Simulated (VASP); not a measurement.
# Si3H2C4 in VASP: notebook, part 2 of 2

VASP 6.6.1. The steps go on from the part before.

## 3. Single point, PBEsol

Input file INCAR:

```
SYSTEM = Si3H2C4
ALGO = Normal ; DIPOL = 0.5 0.5 0.347
EDIFF = 1E-6 ; ENCUT = 520
GGA = PS ; IDIPOL = 3
ISIF = 2 ; ISMEAR = 0
LASPH = .True. ; LCHARG = .False.
LDIPOL = .True. ; LREAL = Auto
LWAVE = .False. ; NBANDS = 45
NELM = 100 ; PREC = Accurate
SIGMA = 0.05
```

Input file KPOINTS:

```
k-points
0
Gamma
  4 8 1
  0 0 0
```

Input file POSCAR:

```
Si3H2C4
1.0
    6.1612406585      0.0000000000      0.0000000000
    0.0000000000      3.0806203293      0.0000000000
    0.0000000000      0.0000000000     20.0373883794
C Si H
8 6 4
Direct
    0.5000000000      0.5000000000      0.2321862369
    0.0000000000      0.5000000000      0.2321862369
    0.7500000000      0.0000000000      0.3408993827
    0.2500000000      0.0000000000      0.3408993827
   -0.0060833487      0.5000000000      0.4544933937
    0.5054632220      0.5000000000      0.4341163520
    0.3900211982      0.0000000000      0.5252857264
    0.6103787187      0.0000000000      0.5395091369
    0.2500000000      0.5000000000      0.2865428098
    0.7500000000      0.5000000000      0.2865428098
    0.5014113748      0.0000000000      0.3878101011
   -0.0032601419      0.0000000000      0.3965196861
    0.7198132848      0.5000000000      0.5012591794
    0.2696943272      0.5000000000      0.4940217152
    0.5000000000      0.2248963861      0.1983620084
    0.5000000000      0.7751036139      0.1983620084
    0.0000000000      0.7747262802      0.1982371399
    0.0000000000      0.2252737198      0.1982371399
```

Potentials or basis: VASP PAW PBE potentials, release 64 (C, Si, H).

Command:

```console
$ cat potpaw_PBE.64/C/POTCAR potpaw_PBE.64/Si/POTCAR potpaw_PBE.64/H/POTCAR > POTCAR
$ mpirun -np 1 vasp_std > vasp.out
```

OUTCAR:

```text
SYSTEM = Si3H2C4
   EDIFF = 1E-6
   ENCUT = 520
   GGA = PS
   ISIF = 2
   ISMEAR = 0
   LASPH = .True.
   LREAL = Auto
   NELM = 100
   PREC = Accurate

 ion  position               nearest neighbor table
   1  0.500  0.500  0.232-  15 1.09  16 1.09   9 1.89  10 1.89
   2  0.000  0.500  0.232-  17 1.09  18 1.09   9 1.89  10 1.89
   3  0.750  0.000  0.341-  11 1.80  12 1.88  10 1.89  10 1.89
   4  0.250  0.000  0.341-  11 1.81   9 1.89   9 1.89  12 1.92
   5  0.994  0.500  0.454-  14 1.87  12 1.93  12 1.93  13 1.93
   6  0.505  0.500  0.434-  11 1.80  11 1.80  14 1.88  13 1.89
   7  0.390  0.000  0.525-   8 1.39  14 1.82  14 1.82  13 2.59  13 2.59
   8  0.610  0.000  0.540-   7 1.39  13 1.85  13 1.85
   9  0.250  0.500  0.287-   1 1.89   2 1.89   4 1.89   4 1.89  11 2.98  11 2.98  10 3.08  10 3.08
                            12 3.11  12 3.11
  10  0.750  0.500  0.287-   1 1.89   2 1.89   3 1.89   3 1.89  11 2.97  11 2.97   9 3.08   9 3.08
                            12 3.09  12 3.09
  11  0.501  0.000  0.388-   3 1.80   6 1.80   6 1.80   4 1.81  10 2.97  10 2.97   9 2.98   9 2.98
                            14 2.99  14 2.99  12 3.06  13 3.06  13 3.06  12 3.11
  12  0.997  0.000  0.397-   3 1.88   4 1.92   5 1.93   5 1.93  14 3.00  14 3.00  11 3.06  10 3.09
                            10 3.09   9 3.11   9 3.11  13 3.11  13 3.11  11 3.11
  13  0.720  0.500  0.501-   8 1.85   8 1.85   6 1.89   5 1.93   7 2.59   7 2.59  14 2.78  11 3.06
                            11 3.06  12 3.11  12 3.11
  14  0.270  0.500  0.494-   7 1.82   7 1.82   5 1.87   6 1.88  13 2.78  11 2.99  11 2.99  12 3.00
                            12 3.00
  15  0.500  0.225  0.198-   1 1.09
  16  0.500  0.775  0.198-   1 1.09
  17  0.000  0.775  0.198-   2 1.09
  18  0.000  0.225  0.198-   2 1.09

  LATTYP: Found a simple orthorhombic cell.
 ALAT       =     3.0806203293
 B/A-ratio  =     2.0000000000
 C/A-ratio  =     6.5043355680

  Lattice vectors:

 A1 = (   0.0000000000,  -3.0806203293,   0.0000000000)
 A2 = (   6.1612406585,   0.0000000000,   0.0000000000)
 A3 = (   0.0000000000,   0.0000000000,  20.0373883794)

Analysis of symmetry for initial positions (statically):
=====================================================================
 Subroutine PRICEL returns:
 Original cell was already a primitive cell.

 Routine SETGRP: Setting up the symmetry group for a
 simple orthorhombic supercell.
[... 183 lines left out ...]

 dipolmoment           0.000000      0.000000      0.141388 electrons x Angstroem

 Free energy of the ion-electron system (eV)
  ---------------------------------------------------
  ext. energy  EPLUGINS =         0.00000000
  ---------------------------------------------------
  free energy    TOTEN  =      -123.22925346 eV

  energy without entropy =     -123.22925137  energy(sigma->0) =     -123.22925241

 E-fermi :   0.7723     XC(G=0):  -5.1837

 val. band max:        0.6424754418   @ k =   0.5000   0.0000   0.0000
 cond. band min:       0.9020443999   @ k =   0.0000   0.5000   0.0000
 fundamental gap:      0.2595689581
 Fermi energy:         0.7722598961

 k-point     1 :       0.0000    0.0000    0.0000
  band No.  band energies     occupation
      1     -16.1282      2.00000
      2     -14.9237      2.00000
      3     -13.5244      2.00000
      4     -12.6364      2.00000
      5     -12.4555      2.00000
      6     -12.4273      2.00000
[... 664 lines left out ...]
     41       6.0772      0.00000
     42       7.1410      0.00000
 [bands above 42 left out]

------------------------ aborting loop because EDIFF is reached ----------------------------------------

 vacuum level on the upper side and lower side of the slab       (xc-potential included)         0.489        -0.804

  FORCE on cell =-STRESS in cart. coord.  units (eV):
  Direction    XX          YY          ZZ          XY          YZ          ZX
  --------------------------------------------------------------------------------------
  -------------------------------------------------------------------------------------
  Total        1.6370493     20.9266315      8.2102358      0.0000000      0.0000000     -0.0179348
  in kB        6.8964386     88.1581449     34.5874662      0.0000000      0.0000000     -0.0755545
  external PRESSURE =      43.2140166 kB  Pullay stress =       0.0000000 kB

 VOLUME and BASIS-vectors are now :
 -----------------------------------------------------------------------------
  energy-cutoff  :      520.00
  volume of cell :      380.32
      direct lattice vectors                 reciprocal lattice vectors
     6.161240658  0.000000000  0.000000000     0.162304973  0.000000000  0.000000000
     0.000000000  3.080620329  0.000000000     0.000000000  0.324609946  0.000000000
     0.000000000  0.000000000 20.037388379     0.000000000  0.000000000  0.049906703

 POSITION                                       TOTAL-FORCE (eV/Angst)
 -----------------------------------------------------------------------------------
      3.08062      1.54031      4.65241         0.001269      0.000000      0.744679
      0.00000      1.54031      4.65241         0.000770      0.000000      0.500226
      4.62093      0.00000      6.83073         1.403393      0.000000     -1.426875
      1.54031      0.00000      6.83073        -1.394427      0.000000     -0.854574
      6.12376      1.54031      9.10686        -0.005160      0.000000      0.016399
      3.11428      1.54031      8.69856        -0.015264      0.000000     -0.018085
[... 10 lines left out ...]
      0.00000      2.38664      3.97215         0.002954      0.029643     -0.027802
      0.00000      0.69398      3.97215         0.002954     -0.029643     -0.027802
 -----------------------------------------------------------------------------------
    total drift:                                0.001220     -0.000000     -0.018154

  FREE ENERGIE OF THE ION-ELECTRON SYSTEM (eV)
  ---------------------------------------------------
  free  energy   TOTEN  =      -123.2292534562 eV

  energy  without entropy=     -123.2292513661  energy(sigma->0) =     -123.22925241

 vacuum level on the upper side and lower side of the slab         5.429         4.096
```

OSZICAR:

```text
N       E                     dE             d eps       ncg     rms          rms(c)
DAV:   1     0.353904913993E+03    0.35390E+03   -0.23930E+04  1350   0.107E+03
DAV:   2    -0.865369010998E+02   -0.44044E+03   -0.42164E+03  1864   0.238E+02
DAV:   3    -0.136811165962E+03   -0.50274E+02   -0.49651E+02  1676   0.784E+01
[... 18 lines left out ...]
DAV:  22    -0.123229245965E+03   -0.62869E-05   -0.22802E-07  1300   0.222E-03    0.467E-04
DAV:  23    -0.123229247547E+03   -0.15819E-05   -0.15629E-07  1160   0.190E-03    0.360E-04
DAV:  24    -0.123229250894E+03   -0.33471E-05   -0.14582E-07  1200   0.121E-03    0.255E-04
DAV:  25    -0.123229252661E+03   -0.17667E-05   -0.64175E-08  1173   0.711E-04    0.180E-04
DAV:  26    -0.123229253456E+03   -0.79534E-06   -0.24997E-08  1204   0.417E-04
   1 F= -.12322925E+03 E0= -.12322925E+03  d E =-.209012E-05
```

stdout:

```text
POSCAR found type information on POSCAR C SiH
 POSCAR found :  3 types and      18 ions
 scaLAPACK will be used
 -----------------------------------------------------------------------------
|                                                                             |
|                                                                             |
|     You enforced a specific xc type in the INCAR file but a different       |
|     I HOPE YOU KNOW WHAT YOU ARE DOING!                                     |
|                                                                             |
 -----------------------------------------------------------------------------

 LDA part: xc-table for (Slater+PW92), standard interpolation
 POSCAR, INCAR and KPOINTS ok, starting setup
 FFT: planning ... GRIDC
 FFT: planning ... GRID_SOFT
 FFT: planning ... GRID
 WAVECAR not read
 entering main loop
```

Run time: 7.6 min. Hardware: 1 thread of Intel Xeon 6975P-C, shared host; peak memory 0.51 GiB.

What came out:

| Property | Result |
| --- | --- |
| Free energy | -123.2293 eV |
| Largest force | 2.898 eV/Å |
| Band gap on the k mesh | 0.26 eV, indirect (least direct gap 1.03 eV) |

Forces in eV/Å, atoms in the order of the input:
```
C    0.001  0.000  0.745
C    0.001  0.000  0.500
C    1.403  0.000 -1.427
C   -1.394  0.000 -0.855
C   -0.005  0.000  0.016
C   -0.015  0.000 -0.018
C   -0.068  0.000  2.897
C    0.045  0.000 -0.376
Si  -0.555  0.000 -0.692
Si   0.556  0.000 -0.713
Si  -0.012  0.000  0.001
Si   0.002  0.000 -0.002
Si   0.039  0.000  0.010
Si   0.001  0.000  0.005
H   -0.002 -0.027 -0.018
H   -0.002  0.027 -0.018
H    0.003  0.030 -0.028
H    0.003 -0.030 -0.028
```

Levels at points of the mesh, in eV from the valence-band top:
```tsv
k point	band 26	band 27	band 28	band 29	band 30	band 31	band 32	band 33	band 34	band 35
(0.00, 0.00, 0.00)	-2.04	-1.44	-1.28	-1.11	-0.26	0.96	1.59	2.91	3.07	3.75
(0.50, 0.00, 0.00)	-2.26	-1.83	-1.36	-1.09	0.00	1.03	2.54	3.11	3.55	3.77
(0.00, 0.50, 0.00)	-2.28	-2.23	-2.01	-1.74	-1.42	0.26	1.81	3.11	3.56	3.99
(0.50, 0.50, 0.00)	-3.80	-3.17	-2.58	-2.15	-1.67	0.87	2.62	2.97	3.47	3.79
```

Caveat: the PAW data sets were made with another functional, which shifts forces and pressure a little.

## 4. Single point, PBEsol

Input file INCAR:

```
SYSTEM = Si3H2C4
PREC     = Accurate       ! precision mode
ENCUT    = 520            ! plane-wave cutoff, eV
EDIFF    = 1E-6           ! SCF threshold, eV
ISMEAR   = 0              ! smearing method
SIGMA    = 0.05           ! smearing width, eV
LREAL    = Auto         
LASPH    = .TRUE.         ! aspherical terms in the spheres
NELM     = 100            ! most SCF steps
ALGO     = Normal         ! electronic algorithm
ISIF     = 2              ! what is computed and relaxed
LWAVE    = .FALSE.        ! write WAVECAR
LCHARG   = .TRUE.         ! write CHGCAR
LDIPOL   = .TRUE.       
IDIPOL   = 3            
DIPOL    = 0.5 0.5 0.349
GGA      = PS             ! functional
LELF     = .TRUE.         ! ELF
LVHAR    = .TRUE.       
LVACPOTAV= .TRUE.       
NBANDS   = 45             ! bands
```

Input file KPOINTS:

```
Automatic mesh
0
G
  4 8 1
  0 0 0
```

Input file POSCAR:

```
Si3H2C4
1.0
    6.1612406585      0.0000000000      0.0000000000
    0.0000000000      3.0806203293      0.0000000000
    0.0000000000      0.0000000000     20.0373883794
C Si H
8 6 4
Direct
    0.5000000000      0.5000000000      0.2321862369
    0.0000000000      0.5000000000      0.2321862369
    0.7500000000      0.0000000000      0.3408993827
    0.2500000000      0.0000000000      0.3408993827
   -0.0123997394      0.5000000000      0.4574562128
    0.5097376589      0.5000000000      0.4375640556
    0.3914186547      0.0000000000      0.5252857264
    0.6025130175      0.0000000000      0.5537325474
    0.2500000000      0.5000000000      0.2865428098
    0.7500000000      0.5000000000      0.2865428098
    0.5027798300      0.0000000000      0.3895167191
   -0.0068120521      0.0000000000      0.3984380394
    0.7113211593      0.5000000000      0.5100335368
    0.2658545547      0.5000000000      0.4948702421
    0.5000000000      0.2248963861      0.1983620084
    0.5000000000      0.7751036139      0.1983620084
    0.0000000000      0.7747262802      0.1982371399
    0.0000000000      0.2252737198      0.1982371399
```

Potentials or basis: VASP PAW PBE potentials, release 64 (C, Si, H).

Command:

```console
$ cat potpaw_PBE.64/C/POTCAR potpaw_PBE.64/Si/POTCAR potpaw_PBE.64/H/POTCAR > POTCAR
$ mpirun -np 1 vasp_std > vasp.out
```

OUTCAR:

```text
SYSTEM = Si3H2C4
   PREC = Accurate
   ENCUT = 520
   EDIFF = 1E-6
   ISMEAR = 0
   LREAL = Auto
   LASPH = .TRUE.
   NELM = 100
   ISIF = 2
   GGA = PS

 ion  position               nearest neighbor table
   1  0.500  0.500  0.232-  15 1.09  16 1.09   9 1.89  10 1.89
   2  0.000  0.500  0.232-  17 1.09  18 1.09   9 1.89  10 1.89
   3  0.750  0.000  0.341-  11 1.81  10 1.89  10 1.89  12 1.89
   4  0.250  0.000  0.341-  11 1.84   9 1.89   9 1.89  12 1.96
   5  0.988  0.500  0.457-  14 1.87  12 1.94  12 1.94  13 2.00
   6  0.510  0.500  0.438-  11 1.82  11 1.82  14 1.89  13 1.91
   7  0.391  0.000  0.525-   8 1.42  14 1.83  14 1.83  13 2.52  13 2.52
   8  0.603  0.000  0.554-   7 1.42  13 1.89  13 1.89
   9  0.250  0.500  0.287-   1 1.89   2 1.89   4 1.89   4 1.89  11 3.01  11 3.01  10 3.08  10 3.08
                            12 3.15  12 3.15
[... 922 lines left out ...]
  energy-cutoff  :      520.00
  volume of cell :      380.32
      direct lattice vectors                 reciprocal lattice vectors
     6.161240658  0.000000000  0.000000000     0.162304973  0.000000000  0.000000000
     0.000000000  3.080620329  0.000000000     0.000000000  0.324609946  0.000000000
     0.000000000  0.000000000 20.037388379     0.000000000  0.000000000  0.049906703

 POSITION                                       TOTAL-FORCE (eV/Angst)
 -----------------------------------------------------------------------------------
      3.08062      1.54031      4.65241         0.003870      0.000000      0.742637
      0.00000      1.54031      4.65241         0.000522      0.000000      0.519382
      4.62093      0.00000      6.83073         1.181057      0.000000     -1.139181
      1.54031      0.00000      6.83073        -1.183212      0.000000     -0.127536
      6.08484      1.54031      9.16623        -0.008118      0.000000      0.020578
      3.14062      1.54031      8.76764         0.001528      0.000000     -0.016563
[... 10 lines left out ...]
      0.00000      2.38664      3.97215         0.005085      0.028580     -0.026049
      0.00000      0.69398      3.97215         0.005085     -0.028580     -0.026049
 -----------------------------------------------------------------------------------
    total drift:                               -0.004844      0.000000     -0.001942

  FREE ENERGIE OF THE ION-ELECTRON SYSTEM (eV)
  ---------------------------------------------------
  free  energy   TOTEN  =      -122.7872933907 eV

  energy  without entropy=     -122.7858043921  energy(sigma->0) =     -122.78654889

 vacuum level on the upper side and lower side of the slab         5.784         4.171
```

Wall time 7.6 min (1 thread of Intel Xeon 6975P-C, shared host); peak memory 0.51 GiB.

What came out:

```yaml
Free_energy: -122.7873 eV
Largest_force: 4.012 eV/Å
Band_gap_on_the_k_mesh: 0.04 eV, indirect (least direct gap 0.62 eV)
```

Forces on the atoms (eV/Å):
```
C    0.004  0.000  0.743
C    0.001  0.000  0.519
C    1.181  0.000 -1.139
C   -1.183  0.000 -0.128
C   -0.008  0.000  0.021
C    0.002  0.000 -0.017
C   -0.065  0.000  4.011
C    0.055  0.000 -2.682
Si  -0.529  0.000 -0.587
Si   0.527  0.000 -0.639
Si   0.002  0.000 -0.007
Si   0.004  0.000 -0.002
Si   0.031  0.000 -0.005
Si  -0.026  0.000  0.007
H   -0.003 -0.027 -0.021
H   -0.003  0.027 -0.021
H    0.005  0.029 -0.026
H    0.005 -0.029 -0.026
```

Caveat: the PAW data sets were made with another functional, which shifts forces and pressure a little.

## 5. Relaxation of the atoms, PBEsol

Input file INCAR:

```
PREC = Accurate
ENCUT = 520
EDIFF = 1E-6
ISMEAR = 0
SIGMA = 0.05
LREAL = Auto
LASPH = T
NELM = 100
ALGO = Normal
ISIF = 2
LWAVE = F
LCHARG = F
LDIPOL = T
IDIPOL = 3
DIPOL = 0.5 0.5 0.350
GGA = PS
IBRION = 2
NSW = 50
EDIFFG = -0.03
```

Input file KPOINTS:

```
regular mesh
0
Gamma
  4 8 1
```

Input file POSCAR:

```
Si3H2C4
1.0
    6.1612406585      0.0000000000      0.0000000000
    0.0000000000      3.0806203293      0.0000000000
    0.0000000000      0.0000000000     20.0373883794
C Si H
8 6 4
Selective dynamics
Direct
    0.5000000000      0.5000000000      0.2321862369  F F F
    0.0000000000      0.5000000000      0.2321862369  F F F
    0.7500000000      0.0000000000      0.3408993827  F F F
    0.2500000000      0.0000000000      0.3408993827  F F F
   -0.0094682638      0.5000000000      0.4585858337  T T T
    0.5069179876      0.5000000000      0.4392204021  T T T
    0.3894670516      0.0000000000      0.5322227582  T T F
    0.6058163205      0.0000000000      0.5606695792  T T F
    0.2500000000      0.5000000000      0.2865428098  F F F
    0.7500000000      0.5000000000      0.2865428098  F F F
    0.5020783630      0.0000000000      0.3904615176  T T T
   -0.0050830547      0.0000000000      0.3989505798  T T T
    0.7145058482      0.5000000000      0.5097384165  T T T
    0.2683634935      0.5000000000      0.4981814087  T T T
    0.5000000000      0.2248963861      0.1983620084  F F F
    0.5000000000      0.7751036139      0.1983620084  F F F
    0.0000000000      0.7747262802      0.1982371399  F F F
    0.0000000000      0.2252737198      0.1982371399  F F F
```

Command:

```console
$ cat potpaw_PBE.64/C/POTCAR potpaw_PBE.64/Si/POTCAR potpaw_PBE.64/H/POTCAR > POTCAR
$ mpirun -np 1 vasp_std > vasp.out
```

Run time: 24 min. Hardware: 1 thread of AMD EPYC 9R45 (Zen 5), shared host; peak memory 0.5 GiB.

The run converged. Its results:

```
Free energy               : -122.8961 eV
Energy gained by relaxing : 3.0 meV/atom
Ionic steps               : 15
Band gap on the k mesh    : zero (band 30 reaches 1.00 eV, above the bottom of band 31 at 0.80 eV)
```

Step by step:
| step | energy change (eV) | largest force on free atoms (eV/Å) | pressure (GPa) |
| --- | --- | --- | --- |
| 1 | 0.0000 | 1.0298 | 1.18 |
| 2 | 0.0113 | 1.8927 | 1.54 |
| 3 | -0.0277 | 0.4516 | 1.32 |
| 4 | -0.0409 | 0.3403 | 1.32 |
| 5 | -0.0459 | 0.3490 | 1.28 |
| 6 | -0.0498 | 0.2201 | 1.31 |
| 7 | -0.0502 | 0.2341 | 1.30 |
| 8 | -0.0518 | 0.2638 | 1.24 |
| 9 | -0.0526 | 0.1342 | 1.26 |
| 10 | -0.0541 | 0.0861 | 1.25 |
| 11 | -0.0541 | 0.0771 | 1.25 |
| 12 | -0.0542 | 0.1109 | 1.24 |
| 13 | -0.0544 | 0.0469 | 1.24 |
| 14 | -0.0545 | 0.0342 | 1.25 |
| 15 | -0.0545 | 0.0287 | 1.25 |

Final structure:
```
CELL_PARAMETERS angstrom
6.16124 0.00000 0.00000
0.00000 3.08062 0.00000
0.00000 0.00000 20.03739
ATOMIC_POSITIONS crystal
C 0.50000 0.50000 0.23219
C 0.00000 0.50000 0.23219
C 0.75000 0.00000 0.34090
C 0.25000 0.00000 0.34090
C 0.98896 0.50000 0.45992
C 0.50970 0.50000 0.44071
C 0.39143 0.00000 0.53222
C 0.60287 0.00000 0.56067
Si 0.25000 0.50000 0.28654
Si 0.75000 0.50000 0.28654
Si 0.50295 0.00000 0.39124
Si 0.99358 0.00000 0.39982
Si 0.71161 0.50000 0.51388
Si 0.26776 0.50000 0.49856
H 0.50000 0.22490 0.19836
H 0.50000 0.77510 0.19836
H 0.00000 0.77473 0.19824
H 0.00000 0.22527 0.19824
```

Levels at points of the mesh, in eV from the Fermi level:
| k point | band 27 | band 28 | band 29 | band 30 | band 31 | band 32 | band 33 | band 34 |
| --- | --- | --- | --- | --- | --- | --- | --- | --- |
| (0.00, 0.00, 0.00) | -1.80 | -1.68 | -1.49 | -0.15 | 0.44 | 1.14 | 2.48 | 2.71 |
| (0.50, 0.00, 0.00) | -2.04 | -1.72 | -1.65 | 0.04 | 0.49 | 2.28 | 2.77 | 2.84 |
| (0.00, 0.50, 0.00) | -2.38 | -2.30 | -2.15 | -1.79 | -0.16 | 1.29 | 2.30 | 3.09 |
| (0.50, 0.50, 0.00) | -3.53 | -3.23 | -2.47 | -2.28 | 0.49 | 2.14 | 2.41 | 2.88 |

Caveat: the PAW data sets were made with another functional, which shifts forces and pressure a little.
